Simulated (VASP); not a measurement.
# ZrO2: structure and properties in VASP, part 3 of 4

What structure does ZrO2 take at this level, and what are its properties? The start is a cell from a database of measured crystal structures.

VASP 6.6.1; r2SCAN; plane waves and PAW (Zr_sv, O).

So far, gap on the k-mesh (eV): step 2 (relaxing cell and atoms (r2SCAN)) 4.58; step 4 (density, ELF and potential (r2SCAN)) 4.58. The relaxed cell has a = 3.603, c = 5.229 Å (conventional setting).

## 5. Bands along the symmetry lines (r2SCAN)

The mesh alone shows little of the dispersion and can miss band extrema, so KPOINTS_OPT adds a path through the symmetry points after the self-consistent cycle.

Contents of INCAR:

```
SYSTEM = ZrO2
PREC = Accurate
ENCUT = 520
EDIFF = 1E-06
NELM = 100
ISMEAR = 0
SIGMA = 0.05
LREAL = .FALSE.
ALGO = Normal
METAGGA = R2SCAN
LASPH = .TRUE.
NBANDS = 40
LORBIT = 11
LWAVE = .FALSE.
LCHARG = .FALSE.
KPAR = 4
```

Contents of POSCAR:

```
ZrO2
1.0
    3.6029588890      0.0000000000      0.0000000000
    0.0000000000      3.6029588890      0.0000000000
    0.0000000000      0.0000000000      5.2287154994
Zr O
2 4
Direct
    0.0000000000      0.0000000000      0.0000000000
    0.5000000000      0.5000000000      0.5000000000
    0.0000000000      0.5000000000      0.1974611518
    0.0000000000      0.5000000000      0.6974611518
    0.5000000000      0.0000000000      0.3025388482
    0.5000000000      0.0000000000      0.8025388482
```

Contents of KPOINTS:

```
Automatic mesh
0
Gamma
5 5 4
0 0 0
```

Contents of KPOINTS_OPT:

```
Line mode
16
Line-mode
Reciprocal
  0.00000000   0.00000000   0.00000000 GAMMA
  0.00000000   0.50000000   0.00000000 X

  0.00000000   0.50000000   0.00000000 X
  0.50000000   0.50000000   0.00000000 M

  0.50000000   0.50000000   0.00000000 M
  0.00000000   0.00000000   0.00000000 GAMMA

  0.00000000   0.00000000   0.00000000 GAMMA
  0.00000000   0.00000000   0.50000000 Z

  0.00000000   0.00000000   0.50000000 Z
  0.00000000   0.50000000   0.50000000 R

  0.00000000   0.50000000   0.50000000 R
  0.50000000   0.50000000   0.50000000 A

  0.50000000   0.50000000   0.50000000 A
  0.00000000   0.00000000   0.50000000 Z

  0.00000000   0.50000000   0.00000000 X
  0.00000000   0.50000000   0.50000000 R

  0.50000000   0.50000000   0.00000000 M
  0.50000000   0.50000000   0.50000000 A
```

The projector-augmented-wave data sets are Zr_sv and O (PBE family, release 64).

Command:

```sh
$ mpirun -np 4 vasp_std
```

Log:

```text
[... set-up lines as in an earlier step ...]
 entering main loop
       N       E                     dE             d eps       ncg     rms          rms(c)
DAV:   1     0.361427734057E+03    0.36143E+03   -0.26895E+04  1440   0.125E+03
DAV:   2    -0.932039941661E+02   -0.45463E+03   -0.42959E+03  1624   0.365E+02
DAV:   3    -0.121873957057E+03   -0.28670E+02   -0.28189E+02  2184   0.827E+01
DAV:   4    -0.123516893826E+03   -0.16429E+01   -0.16283E+01  2048   0.154E+01
DAV:   5    -0.123532354048E+03   -0.15460E-01   -0.15460E-01  1680   0.163E+00    0.375E+01
DAV:   6    -0.913832156286E+02    0.32149E+02   -0.19947E+01  1720   0.350E+01    0.988E+00
DAV:   7    -0.918412663529E+02   -0.45805E+00   -0.25251E+00  1672   0.895E+00    0.722E+00
DAV:   8    -0.918610698367E+02   -0.19803E-01   -0.17020E-01  1712   0.239E+00    0.470E+00
DAV:   9    -0.918849054658E+02   -0.23836E-01   -0.12079E-01  1496   0.246E+00    0.759E-01
DAV:  10    -0.918842987938E+02    0.60667E-03   -0.84164E-03  1696   0.647E-01    0.346E-01
DAV:  11    -0.918845871291E+02   -0.28834E-03   -0.23298E-03  1736   0.293E-01    0.930E-02
DAV:  12    -0.918845651115E+02    0.22018E-04   -0.22491E-04  1680   0.100E-01    0.845E-02
DAV:  13    -0.918845536092E+02    0.11502E-04   -0.38226E-05  1624   0.535E-02    0.862E-03
DAV:  14    -0.918845528364E+02    0.77279E-06   -0.46357E-06  1728   0.142E-02
   1 F= -.91884553E+02 E0= -.91884553E+02  d E =-.208707E-34
 Start KPOINTS_OPT (optional k-point list driver)
k-point batch [1-18\144]
       N       E                     dE             ncg
DAV:   1     0.103188468259E+04   -0.12142E+05     1440
DAV:   2    -0.700811688781E+04   -0.80400E+04     1672
DAV:   3    -0.748405618821E+04   -0.47594E+03     2216
DAV:   4    -0.750524366653E+04   -0.21187E+02     1896
DAV:   5    -0.750561467417E+04   -0.37101E+00     1912
DAV:   6    -0.750561695461E+04   -0.22804E-02     1744
DAV:   7    -0.750561698335E+04   -0.28741E-04     1848
DAV:   8    -0.750561698379E+04   -0.44260E-06     1112
[...]
k-point batch [127-144\144]
       N       E                     dE             ncg
DAV:   1     0.899525220306E+03   -0.32699E+05     1440
DAV:   2    -0.696011185834E+04   -0.78596E+04     1664
DAV:   3    -0.743367679578E+04   -0.47356E+03     2120
DAV:   4    -0.745573991827E+04   -0.22063E+02     2024
DAV:   5    -0.745631045791E+04   -0.57054E+00     1800
DAV:   6    -0.745631412877E+04   -0.36709E-02     1808
DAV:   7    -0.745631422313E+04   -0.94353E-04     1776
DAV:   8    -0.745631422579E+04   -0.26652E-05     1280
DAV:   9    -0.745631422591E+04   -0.11961E-06     1112
```

The job ended after 3.3 min (4 MPI ranks of Intel Xeon Platinum 8259CL at 2.50GHz (Skylake/Cascade Lake), shared host; peak memory 0.81 GiB; 12 min of CPU time).

Parts of OUTCAR (step 5):

```text
   k-points           NKPTS =     18   k-points in BZ     NKDIM =     18   number of bands    NBANDS=     40

   NELECT =      48.0000    total number of electrons

 E-fermi :   6.3686

 k-point     1 :       0.0000    0.0000    0.0000
  band No.  band energies     occupation
    ...
     20       4.6289      2.00000
     21       5.2457      2.00000
     22       5.7930      2.00000
     23       5.8427      2.00000
     24       5.8427      2.00000
     25      10.5245      0.00000
     26      11.0207      0.00000
     27      11.7162      0.00000
     28      11.7753      0.00000
     29      13.1262      0.00000
    ...

  Total       -0.0009071     -0.0009071     -0.0691140      0.0000000      0.0000000      0.0000000
  in kB       -0.0214121     -0.0214121     -1.6314094      0.0000000      0.0000000      0.0000000
  external PRESSURE =      -0.5580779 kB  Pullay stress =       0.0000000 kB

 POSITION                                       TOTAL-FORCE (eV/Angst)
 -----------------------------------------------------------------------------------
      0.00000      0.00000      0.00000        -0.000000      0.000000      0.000000
      1.80148      1.80148      2.61436         0.000000     -0.000000      0.000000
      0.00000      1.80148      1.03247        -0.000000     -0.000000      0.000977
      0.00000      1.80148      3.64683        -0.000000      0.000000      0.000977
      1.80148      0.00000      1.58189         0.000000      0.000000     -0.000977
      1.80148      0.00000      4.19625         0.000000      0.000000     -0.000977
 -----------------------------------------------------------------------------------
    total drift:                                0.000000      0.000000      0.000000

  FREE ENERGIE OF THE ION-ELECTRON SYSTEM (eV)
  ---------------------------------------------------
  free  energy   TOTEN  =       -91.8845528364 eV

  energy  without entropy=      -91.8845528364  energy(sigma->0) =      -91.88455284

[... 9 parts as in an earlier step ...]

[... 7 further parts left out ...]
```

Numbers from this step:

| Quantity | Value |
| --- | --- |
| bands | 40 |
| Fermi energy | 6.369 eV |
| pressure | -0.05581 GPa |
| least gap on mesh and path | 4.578 eV |
| least direct gap on mesh and path | 4.682 eV |
| valence top at k | 0.2333, 0.2333, 0 |

The electronic bands at the labelled points (eV, zero at the valence-band top; v1 is the highest filled band, c1 the lowest empty one):

| point | v4 | v3 | v2 | v1 | c1 | c2 | c3 | c4 |
| --- | --- | --- | --- | --- | --- | --- | --- | --- |
| Γ | -0.70 | -0.15 | -0.10 | -0.10 | 4.58 | 5.07 | 5.77 | 5.83 |
| 0.47 of the way | -0.92 | -0.73 | -0.25 | -0.06 | 5.23 | 5.28 | 5.47 | 5.83 |
| X | -1.45 | -1.45 | -0.12 | -0.12 | 4.95 | 4.95 | 5.91 | 5.91 |
| 0.47 of the way | -0.78 | -0.78 | -0.26 | -0.26 | 5.36 | 5.36 | 5.76 | 5.76 |
| M | -0.81 | -0.81 | -0.42 | -0.42 | 5.65 | 5.65 | 5.96 | 5.96 |
| 0.53 of the way | -0.96 | -0.35 | -0.18 | 0.00 | 5.37 | 5.55 | 5.67 | 5.72 |
| Γ | -0.70 | -0.15 | -0.10 | -0.10 | 4.58 | 5.07 | 5.77 | 5.83 |
| 0.47 of the way | -0.90 | -0.90 | -0.07 | -0.07 | 4.71 | 5.28 | 5.59 | 5.84 |
| Z | -0.56 | -0.56 | -0.02 | -0.02 | 5.12 | 5.12 | 5.73 | 5.73 |
| 0.47 of the way | -1.22 | -0.86 | -0.68 | -0.36 | 5.08 | 5.35 | 5.55 | 5.77 |
| R | -1.31 | -1.31 | -0.86 | -0.86 | 5.06 | 5.06 | 5.38 | 5.38 |
| 0.47 of the way | -1.04 | -1.04 | -0.79 | -0.79 | 5.38 | 5.38 | 5.71 | 5.71 |
| A | -1.46 | -1.46 | -0.08 | -0.08 | 5.67 | 5.67 | 6.19 | 6.19 |
| 0.53 of the way | -1.41 | -1.41 | -0.45 | -0.45 | 5.30 | 5.30 | 5.82 | 5.82 |
| Z | -0.56 | -0.56 | -0.02 | -0.02 | 5.12 | 5.12 | 5.73 | 5.73 |
| jump to X | -1.45 | -1.45 | -0.12 | -0.12 | 4.95 | 4.95 | 5.91 | 5.91 |
| 0.53 of the way | -1.60 | -1.60 | -0.50 | -0.50 | 5.02 | 5.02 | 5.62 | 5.62 |
| R | -1.31 | -1.31 | -0.86 | -0.86 | 5.06 | 5.06 | 5.38 | 5.38 |
| jump to M | -0.81 | -0.81 | -0.42 | -0.42 | 5.65 | 5.65 | 5.96 | 5.96 |
| 0.53 of the way | -1.16 | -1.16 | -0.18 | -0.18 | 5.66 | 5.66 | 6.09 | 6.09 |
| A | -1.46 | -1.46 | -0.08 | -0.08 | 5.67 | 5.67 | 6.19 | 6.19 |

Of the projections kept (Zr, O), the largest for each band there; the rest of the weight can lie on other orbitals:

```
point      v4      v3      v2      v1       c1       c2       c3       c4
    Γ  O 0.83  O 0.94  O 1.00  O 1.00  Zr 1.00  Zr 0.80  Zr 1.00  Zr 0.82
    X  O 0.89  O 0.89  O 0.92  O 0.92  Zr 0.94  Zr 0.94  Zr 0.84  Zr 0.84
    M  O 0.81  O 0.81  O 0.89  O 0.89  Zr 0.94  Zr 0.94  Zr 0.75  Zr 0.75
    Γ  O 0.83  O 0.94  O 1.00  O 1.00  Zr 1.00  Zr 0.80  Zr 1.00  Zr 0.82
    Z  O 0.87  O 0.87  O 1.00  O 1.00  Zr 1.00  Zr 1.00  Zr 0.82  Zr 0.82
    R  O 0.90  O 0.90  O 0.96  O 0.96  Zr 0.98  Zr 0.98  Zr 0.95  Zr 0.95
```

The path finds the gap of the mesh within 0.02 eV, so the mesh comes close to both band edges.

## 6. Total and projected DOS (r2SCAN)

A density of states needs more k-points than a total energy; ISMEAR = -5 takes tetrahedra, and LORBIT projects the states on the PAW spheres. The mesh is finer than in the run before.

Changes to INCAR since step 5:

```diff
@@ -5,3 +5,3 @@
 NELM = 100
-ISMEAR = 0
+ISMEAR = -5
 SIGMA = 0.05
@@ -16 +16,2 @@
 KPAR = 4
+NEDOS = 2001
```

POSCAR is that of step 5.

Contents of KPOINTS:

```
Automatic mesh
0
Gamma
8 8 6
0 0 0
```

Command:

```sh
$ mpirun -np 4 vasp_std
```

Log:

```text
[... set-up lines as in an earlier step ...]
 entering main loop
       N       E                     dE             d eps       ncg     rms          rms(c)
DAV:   1     0.360271191183E+03    0.36027E+03   -0.26894E+04  4800   0.126E+03
DAV:   2    -0.935797625414E+02   -0.45385E+03   -0.42874E+03  5520   0.365E+02
DAV:   3    -0.121953386415E+03   -0.28374E+02   -0.27923E+02  7216   0.825E+01
DAV:   4    -0.123513854525E+03   -0.15605E+01   -0.15484E+01  6672   0.150E+01
DAV:   5    -0.123532222184E+03   -0.18368E-01   -0.18366E-01  5768   0.175E+00    0.375E+01
DAV:   6    -0.913821774718E+02    0.32150E+02   -0.19958E+01  5832   0.350E+01    0.988E+00
DAV:   7    -0.918413273274E+02   -0.45915E+00   -0.25480E+00  5616   0.897E+00    0.721E+00
DAV:   8    -0.918610486861E+02   -0.19721E-01   -0.17472E-01  5680   0.241E+00    0.469E+00
DAV:   9    -0.918849166773E+02   -0.23868E-01   -0.11937E-01  5152   0.245E+00    0.758E-01
DAV:  10    -0.918843668791E+02    0.54980E-03   -0.83917E-03  5664   0.650E-01    0.349E-01
DAV:  11    -0.918846290759E+02   -0.26220E-03   -0.23711E-03  5760   0.297E-01    0.901E-02
DAV:  12    -0.918846081516E+02    0.20924E-04   -0.21682E-04  5504   0.999E-02    0.889E-02
DAV:  13    -0.918845969074E+02    0.11244E-04   -0.37555E-05  5448   0.535E-02    0.785E-03
DAV:  14    -0.918845962259E+02    0.68153E-06   -0.45591E-06  5696   0.139E-02
   1 F= -.91884596E+02 E0= -.91884596E+02  d E =0.000000E+00
```

Run time: 2.1 min. Hardware: 4 MPI ranks; peak memory 1 GiB; 7.4 min of CPU time.

Parts of OUTCAR (step 6):

```text
   k-points           NKPTS =     60   k-points in BZ     NKDIM =     60   number of bands    NBANDS=     40

   NELECT =      48.0000    total number of electrons

 E-fermi :   5.9465

 k-point     1 :       0.0000    0.0000    0.0000
  band No.  band energies     occupation
    ...
     20       4.6289      2.00000
     21       5.2457      2.00000
     22       5.7930      2.00000
     23       5.8426      2.00000
     24       5.8426      2.00000
     25      10.5245      0.00000
     26      11.0207      0.00000
     27      11.7162      0.00000
     28      11.7754      0.00000
     29      13.1262      0.00000
    ...

  Total       -0.0011214     -0.0011214     -0.0702274      0.0000000      0.0000000      0.0000000
  in kB       -0.0264699     -0.0264699     -1.6576912      0.0000000      0.0000000      0.0000000
  external PRESSURE =      -0.5702104 kB  Pullay stress =       0.0000000 kB

 POSITION                                       TOTAL-FORCE (eV/Angst)
 -----------------------------------------------------------------------------------
      0.00000      0.00000      0.00000         0.000000     -0.000000      0.000000
      1.80148      1.80148      2.61436        -0.000000      0.000000      0.000000
      0.00000      1.80148      1.03247         0.000000      0.000000      0.000834
      0.00000      1.80148      3.64683         0.000000     -0.000000      0.000834
      1.80148      0.00000      1.58189         0.000000      0.000000     -0.000834
      1.80148      0.00000      4.19625         0.000000      0.000000     -0.000834
 -----------------------------------------------------------------------------------
    total drift:                                0.000000      0.000000      0.000000

  FREE ENERGIE OF THE ION-ELECTRON SYSTEM (eV)
  ---------------------------------------------------
  free  energy   TOTEN  =       -91.8845962259 eV

  energy  without entropy=      -91.8845962259  energy(sigma->0) =      -91.88459623

[... 8 parts as in an earlier step ...]

[... 8 further parts left out ...]
```

This step gave:

| Quantity | Value |
| --- | --- |
| irreducible k-points | 60 |
| Fermi energy | 5.947 eV |
| pressure | -0.05702 GPa |
| valence top at k | 0.25, 0.25, 0 |

The density of states has structure finer than the step of the table below, so its rows give means over 1 eV, whole bins alone (the curve runs from -11.9 to 6.96 eV). Peaks (eV: height): total -4.1: 8.41, -0.3: 8.41, 5.4: 11.0, 5.8: 11.6; O p -4.1: 4.05, -1.4: 4.21, -0.9: 5.35, -0.3: 6.00; Zr d -4.0: 1.44, 5.4: 7.84, 5.8: 7.75; Zr p -4.1: 0.143, -3.4: 0.120, -1.4: 0.129, -0.9: 0.125; Zr s -4.3: 0.0903, -3.4: 0.187, -2.8: 0.149, 5.8: 0.0964.

States under -11.9 eV and over 7.0 eV are left out. Density of states against energy, zero at the valence-band top; means over each step; values in states/eV/cell:

| energy (eV) | total | O p | Zr d | Zr p | Zr s | O s |
| --- | --- | --- | --- | --- | --- | --- |
| -6 | 0 | 0 | 0 | 0 | 0 | 0 |
| -5 | 0.620 | 0.283 | 0.0740 | 0.00509 | 0.0256 | 0.00127 |
| -4 | 5.45 | 2.68 | 0.875 | 0.0823 | 0.0707 | 0.00973 |
| -3 | 4.99 | 2.76 | 0.523 | 0.0961 | 0.117 | 0.0238 |
| -2 | 3.89 | 2.35 | 0.338 | 0.0771 | 0.0403 | 0.0288 |
| -1 | 6.07 | 4.01 | 0.483 | 0.0985 | 0.0336 | 0.0227 |
| 0 | 2.96 | 2.12 | 0.112 | 0.0282 | 0.0122 | 0.00822 |
| 1 | 0 | 0 | 0 | 0 | 0 | 0 |
| 2 | 0 | 0 | 0 | 0 | 0 | 0 |
| 3 | 0 | 0 | 0 | 0 | 0 | 0 |
| 4 | 4.0e-5 | 0 | 3.1e-5 | 0 | 0 | 0 |
| 5 | 3.69 | 0.248 | 2.66 | 0.0101 | 0.0171 | 0.0150 |
| 6 | 4.30 | 0.493 | 2.96 | 0.0148 | 0.0282 | 0.0130 |

The gap on this mesh is 4.58 eV. In the top eV of the valence band the largest shares in the PAW spheres are O p 70 % and Zr d 5 %; in the lowest eV of the conduction band, Zr d 72 % and O p 7 %. The rest lies in smaller channels or between the spheres.

(Continued in part 4 of 4.)

[Lines on the potential files, build, host, timing and source positions are cut from VASP's logs without a mark.]

[Logs are printed without paths, hosts, clocks, repeated set-up lines and the standing remarks that a program may print on its own settings, such as how far it seeks lower states.]

[Hosts, paths, dates, database ids (printed as entryN), source tags and the programs' standing remarks are cut or masked in the printed files.]

[A measured line is paired with the nearest computed mode of its activity, which favours agreement.]

[In band tables of VASP the shares of atoms and orbitals are scaled to a sum of 1 inside the atoms' spheres.]
